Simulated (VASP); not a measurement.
# Ti3Sn (Pm-3m) in VASP: a series of runs, part 2 of 2

VASP 6.6.1.

## Step 3: Single point, BLYP

INCAR

```
AGGAC = 1.0 ; AGGAX = 1.0
ALDAC = 0.0 ; ALDAX = 1.0
ALGO = Normal ; EDIFF = 1E-7
ENCUT = 520 ; GGA = B5
ISIF = 2 ; ISMEAR = -1
LASPH = T ; LCHARG = F
LREAL = F ; LWAVE = F
NBANDS = 33 ; NELM = 100
PREC = Accurate ; SIGMA = 0.15
```

KPOINTS

```
k-points
0
Gamma
  6 6 6
```

POSCAR

```
Ti3Sn
1.0
    4.1569288900      0.0000000000      0.0000000000
    0.0000000000      4.1569288900      0.0000000000
    0.0000000000      0.0000000000      4.1569288900
Ti Sn
3 1
Direct
    0.5000000000      0.5000000000      0.0000000000
    0.0000000000      0.5000000000      0.5000000000
    0.5000000000      0.0000000000      0.5000000000
    0.0000000000      0.0000000000      0.0000000000
```

Potentials or basis: VASP PAW PBE potentials, release 64 (Ti_sv, Sn_d).

Command:

```sh
> cat potpaw_PBE.64/Ti_sv/POTCAR potpaw_PBE.64/Sn_d/POTCAR > POTCAR
> mpirun -np 1 vasp_std > vasp.out
```

OUTCAR:

```text
EDIFF = 1E-7
   ENCUT = 520
   GGA = B5
   ISIF = 2
   ISMEAR = -1
   LASPH = T
   LREAL = F
   NELM = 100
   PREC = Accurate

 ion  position               nearest neighbor table
   1  0.500  0.500  0.000-   4 2.94   4 2.94   4 2.94   4 2.94
   2  0.000  0.500  0.500-   4 2.94   4 2.94   4 2.94   4 2.94
   3  0.500  0.000  0.500-   4 2.94   4 2.94   4 2.94   4 2.94
   4  0.000  0.000  0.000-   1 2.94   2 2.94   3 2.94   2 2.94   3 2.94   1 2.94   2 2.94   2 2.94
                             1 2.94   3 2.94   3 2.94   1 2.94
[... 913 lines left out ...]
  Direction    XX          YY          ZZ          XY          YZ          ZX
  --------------------------------------------------------------------------------------
  -------------------------------------------------------------------------------------
  Total        2.3449369      2.3449369      2.3449369     -0.0000000     -0.0000000      0.0000000
  in kB       52.3026819     52.3026819     52.3026819     -0.0000000     -0.0000000      0.0000000
  external PRESSURE =      52.3026819 kB  Pullay stress =       0.0000000 kB

 VOLUME and BASIS-vectors are now :
 -----------------------------------------------------------------------------
  energy-cutoff  :      520.00
  volume of cell :       71.83
      direct lattice vectors                 reciprocal lattice vectors
     4.156928890  0.000000000  0.000000000     0.240562210  0.000000000  0.000000000
     0.000000000  4.156928890  0.000000000     0.000000000  0.240562210  0.000000000
     0.000000000  0.000000000  4.156928890     0.000000000  0.000000000  0.240562210

 POSITION                                       TOTAL-FORCE (eV/Angst)
 -----------------------------------------------------------------------------------
      2.07846      2.07846      0.00000         0.000000      0.000000      0.000000
      0.00000      2.07846      2.07846         0.000000      0.000000      0.000000
      2.07846      0.00000      2.07846         0.000000      0.000000      0.000000
      0.00000      0.00000      0.00000         0.000000      0.000000      0.000000
 -----------------------------------------------------------------------------------
    total drift:                                0.000000     -0.000000     -0.000000

  FREE ENERGIE OF THE ION-ELECTRON SYSTEM (eV)
  ---------------------------------------------------
  free  energy   TOTEN  =       -24.3089439378 eV

  energy  without entropy=      -23.8648215192  energy(sigma->0) =      -24.08688273
```

OSZICAR:

```text
N       E                     dE             d eps       ncg     rms          rms(c)
DAV:   1     0.606214809098E+03    0.60621E+03   -0.25293E+04  1328   0.213E+03
DAV:   2     0.549176926059E+02   -0.55130E+03   -0.53999E+03  1320   0.573E+02
DAV:   3    -0.162597397374E+02   -0.71177E+02   -0.68718E+02  1782   0.186E+02
DAV:   4    -0.267544101411E+02   -0.10495E+02   -0.10236E+02  2022   0.574E+01
DAV:   5    -0.272655539001E+02   -0.51114E+00   -0.51035E+00  1935   0.119E+01    0.143E+01
DAV:   6    -0.243154941004E+02    0.29501E+01   -0.15501E+01  1707   0.275E+01    0.345E+00
DAV:   7    -0.242985414644E+02    0.16953E-01   -0.87121E-01  1863   0.647E+00    0.239E+00
DAV:   8    -0.243046979045E+02   -0.61564E-02   -0.12784E-01  1784   0.284E+00    0.660E-01
DAV:   9    -0.243083513653E+02   -0.36535E-02   -0.19878E-02  1940   0.100E+00    0.273E-01
DAV:  10    -0.243089861599E+02   -0.63479E-03   -0.56206E-03  1740   0.518E-01    0.354E-02
DAV:  11    -0.243089676501E+02    0.18510E-04   -0.29707E-04  1909   0.136E-01    0.315E-02
DAV:  12    -0.243089438112E+02    0.23839E-04   -0.48003E-05  1926   0.479E-02    0.390E-03
DAV:  13    -0.243089438579E+02   -0.46666E-07   -0.17960E-06  1780   0.871E-03    0.164E-03
DAV:  14    -0.243089439378E+02   -0.79925E-07   -0.35490E-07  1374   0.411E-03
   1 F= -.24308944E+02 E0= -.24086883E+02  d E =-.444122E+00
```

Wall time 69 s (1 thread of Intel Xeon 8259CL, shared host); peak memory 0.19 GiB.

Results:

* Free energy: -24.3089 eV
* Pressure: 5.2 GPa
* Band gap on the k mesh: zero (bands 25 and 26 overlap by 0.77 eV)

Caveat: the cell stands under pressure; the PAW data sets were made with another functional, which shifts forces and pressure a little; spin-orbit coupling is left out, which moves the levels of the heavy elements.

## Step 4: Single point, PBEsol

INCAR

```
SYSTEM = Ti3Sn
PREC = Accurate
ENCUT = 520
EDIFF = 1E-6
ISMEAR = -1
SIGMA = 0.15
LREAL = .FALSE.
LASPH = .TRUE.
NELM = 60
ALGO = Normal
ISIF = 2
LWAVE = .FALSE.
LCHARG = .FALSE.
GGA = PS
NBANDS = 33
```

KPOINTS

```
Automatic mesh
0
G
  6 6 6
  0 0 0
```

POSCAR is that of step 3.

Command:

```sh
> cat potpaw_PBE.64/Ti_sv/POTCAR potpaw_PBE.64/Sn_d/POTCAR > POTCAR
> mpirun -np 1 vasp_std > vasp.out
```

Wall time 54 s (1 thread of Intel Xeon 8259CL, shared host); peak memory 0.19 GiB.

Results (log left out):

- Free energy: -30.7062 eV
- Pressure: -3.3 GPa
- Band gap on the k mesh: zero (bands 25 and 26 overlap by 0.90 eV)

Levels at points of the mesh, in eV from the Fermi level:
| k point | band 23 | band 24 | band 25 | band 26 | band 27 | band 28 |
| --- | --- | --- | --- | --- | --- | --- |
| (0.00, 0.00, 0.00) | -1.08 | -1.08 | -0.37 | -0.37 | -0.37 | 1.56 |
| (0.50, 0.00, 0.00) | -0.65 | -0.49 | 0.39 | 0.39 | 0.62 | 0.88 |
| (0.50, 0.50, 0.00) | -0.44 | -0.32 | -0.32 | 0.56 | 0.56 | 1.36 |
| (0.50, 0.50, 0.50) | -1.95 | -1.95 | 0.53 | 0.53 | 0.53 | 0.60 |

Caveat: the cell stands under tension; the PAW data sets were made with another functional, which shifts forces and pressure a little; spin-orbit coupling is left out, which moves the levels of the heavy elements.

## Step 5: Summary

| level | potentials or basis | gap on the mesh (eV) | pressure (GPa) |
| --- | --- | --- | --- |
| LDA | VASP PAW LDA potentials, release 64 (Ti_sv, Sn_d) | none | -7.0 |
| BLYP | VASP PAW PBE potentials, release 64 (Ti_sv, Sn_d) | none | 5.2 |
| PBEsol | VASP PAW PBE potentials, release 64 (Ti_sv, Sn_d) | none | -3.3 |

Alike in all rows: task single point; no spin polarisation; cell as given; k mesh 6 × 6 × 6; cutoff (eV) 520; smearing fermi-dirac 0.15 eV.

Caveats: spin-orbit coupling is left out, which moves the levels of the heavy elements; the cell stands under tension (at least some runs); the PAW data sets were made with another functional, which shifts forces and pressure a little (at least some runs); the cell stands under pressure (at least some runs).

Total energies depend on the potentials used, so only differences within one code and one set of settings carry meaning.
